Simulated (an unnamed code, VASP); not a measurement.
# SnPHO3: VASP beside the unnamed code, part 2 of 2

One calculation is typed for both programs; each brings its own data sets. How far apart do they land? The cell is taken from a series of runs on this material, whose earlier steps may have relaxed, scaled, displaced or heated it; both programs get it as it stands.

VASP 6.6.1 and the unnamed code.

So far: The starting structure; the unnamed code: single point, HSE06.

### Step 3. VASP: single point, HSE06

Level of this step: HSE06; plane waves and PAW (Sn_d, H, P, O) (VASP).

The same cell, functional and mesh now go to VASP, with its own data sets.

Lines of VASP's logs that name or quote its potential files are left out.

The run reads the wave functions of an earlier VASP run, which isn't shown here.

INCAR reads:

```
SYSTEM = SnPHO3
PREC = Accurate
ENCUT = 520
EDIFF = 1E-06
NELM = 100
ISMEAR = 0
SIGMA = 0.01
LREAL = .FALSE.
ALGO = Normal
LHFCALC = .TRUE.
AEXX = 0.25
GGA = PE
HFSCREEN = 0.208
LASPH = .TRUE.
NBANDS = 50
PRECFOCK = Fast
LORBIT = 11
LWAVE = .FALSE.
LCHARG = .FALSE.
KPAR = 2
NCORE = 4
ISIF = 2
```

POSCAR reads:

```
SnPHO3
1.0
    3.3963360000     -6.1734000000      0.0000000000
    3.3963360000      6.1734000000      0.0000000000
   -2.3101938725      0.0000000000      4.0161146174
Sn H P O
2 2 2 6
Direct
    0.0409366596      0.7706462133      0.9419380657
    0.7706462133      0.0409366596      0.4419380657
    0.4024485663      0.2940348643      0.9029233017
    0.2940348643      0.4024485663      0.4029233017
    0.6357651734      0.3652921115      0.1089921134
    0.3652921115      0.6357651734      0.6089921134
    0.7661188304      0.6129676473      0.4152551996
    0.6129676473      0.7661188304      0.9152551996
    0.5642011860      0.1396317918      0.1791805295
    0.1396317918      0.5642011860      0.6791805295
    0.7888262016      0.3998507544      0.9085807901
    0.3998507544      0.7888262016      0.4085807901
```

KPOINTS reads:

```
Automatic mesh
0
Gamma
2 2 4
0 0 0
```

The projector-augmented-wave data sets are Sn_d, H, P and O (PBE family, release 64).

Run with:

```sh
> mpirun -np 8 vasp_std
```

Numbers of over 12 decimals in the logs are rounded to 6 here.

Log:

```text
[banner, memory and clock lines left out]
running    8 mpi-ranks, on    1 nodes
 distrk:  each k-point on    4 cores,    2 groups
 distr:  one band on    4 cores,    1 groups

 POSCAR found type information on POSCAR SnH P O
 POSCAR found :  4 types and      12 ions
 LDA part: xc-table for (Slater+PW92), standard interpolation
 found WAVECAR, reading the header
 POSCAR, INCAR and KPOINTS ok, starting setup
 FFT: planning ... GRIDC
 FFT: planning ... GRID_SOFT
 FFT: planning ... GRID
 reading WAVECAR
 the WAVECAR file was read successfully
 initial charge from wavefunction
 entering main loop
       N       E                     dE             d eps       ncg     rms          rms(c)
DAV:   1    -0.906705746553E+02   -0.90671E+02   -0.15693E+00  1148   0.881E+00    0.199E+00
DAV:   2    -0.907035821048E+02   -0.33007E-01   -0.25106E-01  1080   0.235E+00    0.251E+00
DAV:   3    -0.906964731932E+02    0.71089E-02   -0.20772E-02  1416   0.102E+00    0.162E+00
DAV:   4    -0.906953514252E+02    0.11218E-02   -0.54332E-03  1256   0.406E-01    0.891E-01
DAV:   5    -0.906947842662E+02    0.56716E-03   -0.63351E-04  1128   0.159E-01    0.489E-01
DAV:   6    -0.906945971675E+02    0.18710E-03   -0.21903E-04  1160   0.898E-02    0.272E-01
DAV:   7    -0.906945450263E+02    0.52141E-04   -0.36377E-05  1392   0.521E-02    0.159E-01
DAV:   8    -0.906945276327E+02    0.17394E-04   -0.14005E-05  1296   0.350E-02    0.911E-02
DAV:   9    -0.906945238544E+02    0.37782E-05   -0.77340E-06  1192   0.199E-02    0.509E-02
DAV:  10    -0.906945231660E+02    0.68847E-06   -0.14676E-06   832   0.942E-03
   1 F= -.90694523E+02 E0= -.90694523E+02  d E =-.287043E-36
```

OUTCAR, selected parts (step 3):

```text
ion  position               nearest neighbor table
   1  0.041  0.771  0.942-  11 2.17  10 2.17   7 2.25   9 2.82  12 2.82   5 3.21
   2  0.771  0.041  0.442-  12 2.17   9 2.17   8 2.25  10 2.82  11 2.82   6 3.21
   3  0.402  0.294  0.903-   5 1.41
   4  0.294  0.402  0.403-   6 1.41
   5  0.636  0.365  0.109-   3 1.41   9 1.54   7 1.54  11 1.55   1 3.21
   6  0.365  0.636  0.609-   4 1.41  10 1.54   8 1.54  12 1.55   2 3.21
   7  0.766  0.613  0.415-   5 1.54   1 2.25
   8  0.613  0.766  0.915-   6 1.54   2 2.25
   9  0.564  0.140  0.179-   5 1.54   2 2.17   1 2.82
  10  0.140  0.564  0.679-   6 1.54   1 2.17   2 2.82
  11  0.789  0.400  0.909-   5 1.55   1 2.17   2 2.82
  12  0.400  0.789  0.409-   6 1.55   2 2.17   1 2.82

  LATTYP: Found a base centered monoclinic cell.
 ALAT       =     6.7926720000
 B/A-ratio  =     1.8176646834
 C/A-ratio  =     0.6820821147
 COS(beta)  =    -0.4986216387

 Subroutine GETGRP returns: Found  2 space group operations
 (whereof  1 operations were pure point group operations)

The static configuration has the point symmetry C_1 .
 The point group associated with its full space group is C_1h.

 Found      9 irreducible k-points:

   k-points           NKPTS =      9   k-points in BZ     NKDIM =     16   number of bands    NBANDS=     50

   dimension x,y,z NGX =    54 NGY =   54 NGZ =   36
   dimension x,y,z NGXF=   108 NGYF=  108 NGZF=   72

   ENCUT  =  520.0 eV  38.22 Ry    6.18 a.u.  13.10 13.10  8.61*2*pi/ulx,y,z

   NELECT =      76.0000    total number of electrons

 k-points in reciprocal lattice and weights: Automatic mesh
   0.00000000  0.00000000  0.00000000       0.062
   0.50000000  0.00000000  0.00000000       0.125
   0.50000000  0.50000000  0.00000000       0.062
   0.00000000  0.00000000  0.25000000       0.125
   0.50000000  0.00000000  0.25000000       0.250
   0.50000000  0.50000000  0.25000000       0.125
   0.00000000  0.00000000  0.50000000       0.062
   0.50000000  0.00000000  0.50000000       0.125
   0.50000000  0.50000000  0.50000000       0.062

  exchange ACFDT corr.  =         0.00000000  see jH, gK, PRB 81, 115126

 average (electrostatic) potential at core
       1 -96.6839       2 -96.6839       3 -29.4391       4 -29.4391       5 -83.0631
       6 -83.0631       7 -65.4324       8 -65.4324       9 -65.5866      10 -65.5866
      11 -65.6125      12 -65.6125

 E-fermi :   2.5820

 k-point     1 :       0.0000    0.0000    0.0000
  band No.  band energies     occupation
    ...
     34      -0.3044      2.00000
     35       0.0273      2.00000
     36       0.0933      2.00000
     37       1.3588      2.00000
     38       2.4947      2.00000
     39       7.2182      0.00000
     40       8.4658      0.00000
     41       8.5082      0.00000
     42       8.8253      0.00000
     43       9.0906      0.00000
    ...

 k-point     2 :       0.5000    0.0000    0.0000
  band No.  band energies     occupation
    ...
     34      -0.1968      2.00000
     35      -0.0537      2.00000
     36       0.0796      2.00000
     37       1.3326      2.00000
     38       2.1382      2.00000
     39       7.8198      0.00000
     40       8.1553      0.00000
     41       8.3198      0.00000
     42       9.0159      0.00000
     43       9.2915      0.00000
    ...

 k-point     3 :       0.5000    0.5000    0.0000
  band No.  band energies     occupation
    ...
     34      -0.0628      2.00000
     35      -0.0095      2.00000
     36       0.0432      2.00000
     37       1.6141      2.00000
     38       1.6321      2.00000
     39       7.5335      0.00000
     40       8.0347      0.00000
     41       8.6074      0.00000
     42       8.7202      0.00000
     43       9.7595      0.00000
    ...

  Total        0.3357967     -2.9176220     -1.8931285      0.0000000      0.0000000     -1.0053052
  in kB        3.1945957    -27.7567391    -18.0102406      0.0000000      0.0000000     -9.5639514
  external PRESSURE =     -14.1907947 kB  Pullay stress =       0.0000000 kB

  energy-cutoff  :      520.00
  volume of cell :      168.41
      direct lattice vectors                 reciprocal lattice vectors
     3.396336000 -6.173400000  0.000000000     0.147217472 -0.080992646  0.084684063
     3.396336000  6.173400000  0.000000000     0.147217472  0.080992646  0.084684063
    -2.310193873  0.000000000  4.016114617     0.000000000  0.000000000  0.248996878

 POSITION                                       TOTAL-FORCE (eV/Angst)
 -----------------------------------------------------------------------------------
      0.58035      4.50479      3.78293        -0.233856     -0.267295     -0.312453
      1.73545     -4.50479      1.77487        -0.233856      0.267295     -0.312453
      0.27956     -0.66928      3.62624         0.144243     -0.229507      0.187246
      1.43466      0.66928      1.61819         0.144243      0.229507      0.187246
      3.14813     -1.66974      0.43772         0.107796     -0.307202      0.197786
      1.99304      1.66974      2.44578         0.107796      0.307202      0.197786
      3.72452     -0.94546      1.66771        -0.358473     -0.587117     -0.570323
      2.56942      0.94546      3.67577        -0.358473      0.587117     -0.570323
      1.97651     -2.62104      0.71961         0.739014      0.309738     -0.019891
      0.82141      2.62104      2.72767         0.739014     -0.309738     -0.019891
      1.93815     -2.40130      3.64896        -0.398725      0.540954      0.517635
      3.09325      2.40130      1.64091        -0.398725     -0.540954      0.517635
 -----------------------------------------------------------------------------------
    total drift:                                0.000126     -0.000005     -0.000101

  FREE ENERGIE OF THE ION-ELECTRON SYSTEM (eV)
  ---------------------------------------------------
  free  energy   TOTEN  =       -90.6945231660 eV

  energy  without entropy=      -90.6945231660  energy(sigma->0) =      -90.69452317

 total charge
# of ion       s       p       d       tot
------------------------------------------
    1        1.392   0.600  10.053  12.045
    2        1.392   0.600  10.053  12.045
    3        0.604   0.023   0.000   0.628
    4        0.604   0.023   0.000   0.628
    5        0.930   1.511   0.000   2.440
    6        0.930   1.511   0.000   2.440
    7        1.577   3.592   0.000   5.168
    8        1.577   3.592   0.000   5.168
    9        1.575   3.613   0.000   5.188
   10        1.575   3.613   0.000   5.188
   11        1.577   3.593   0.000   5.170
   12        1.577   3.593   0.000   5.170
--------------------------------------------------
tot         15.309  25.863  20.105  61.278

[... 3 further parts left out ...]
```

The run ends at a pressure of -1.42 GPa, with forces up to 0.89 eV/Å.

### Step 4. Side by side

Known differences besides the potentials themselves: exact exchange at q = 0 is treated differently, which shows on coarse meshes; VASP keeps PBE cores, the unnamed code makes them for the functional; fixed occupations in the unnamed code, narrow Gaussian smearing in VASP; the cutoff is 420 eV in the unnamed code and 520 eV in VASP; VASP takes a coarser grid for exact exchange (PRECFOCK = Fast). Total energies have different zeros and are not compared.

Both answers:

```tsv
quantity	unnamed code	VASP	difference
gap on the k mesh (eV)	4.345	4.320	+0.025
```

A gap on the mesh is an upper bound, since the band edges may lie between its points.

### Step 5. Summary of results

```
difference in gap on the k mesh (single point, HSE06) : 0.025 eV
```

What this shows: The difference in gap on the k mesh is 0.025 eV (single point, HSE06), within the 0.08 eV picked in this series as the mark of a large difference. Such differences can come from data sets, numerical settings and the points named under the comparisons, not from the functional's error against experiment.

[Lines on the potential files, build, host, timing and source positions are cut from VASP's logs without a mark.]

[Logs are printed without paths, hosts, clocks, repeated set-up lines and the standing remarks that a program may print on its own settings, such as how far it seeks lower states.]

[Hosts, paths, dates, database ids (printed as entryN), source tags and the programs' standing remarks are cut or masked in the printed files.]

[VASP runs that did not converge can be left out without a line of their own.]
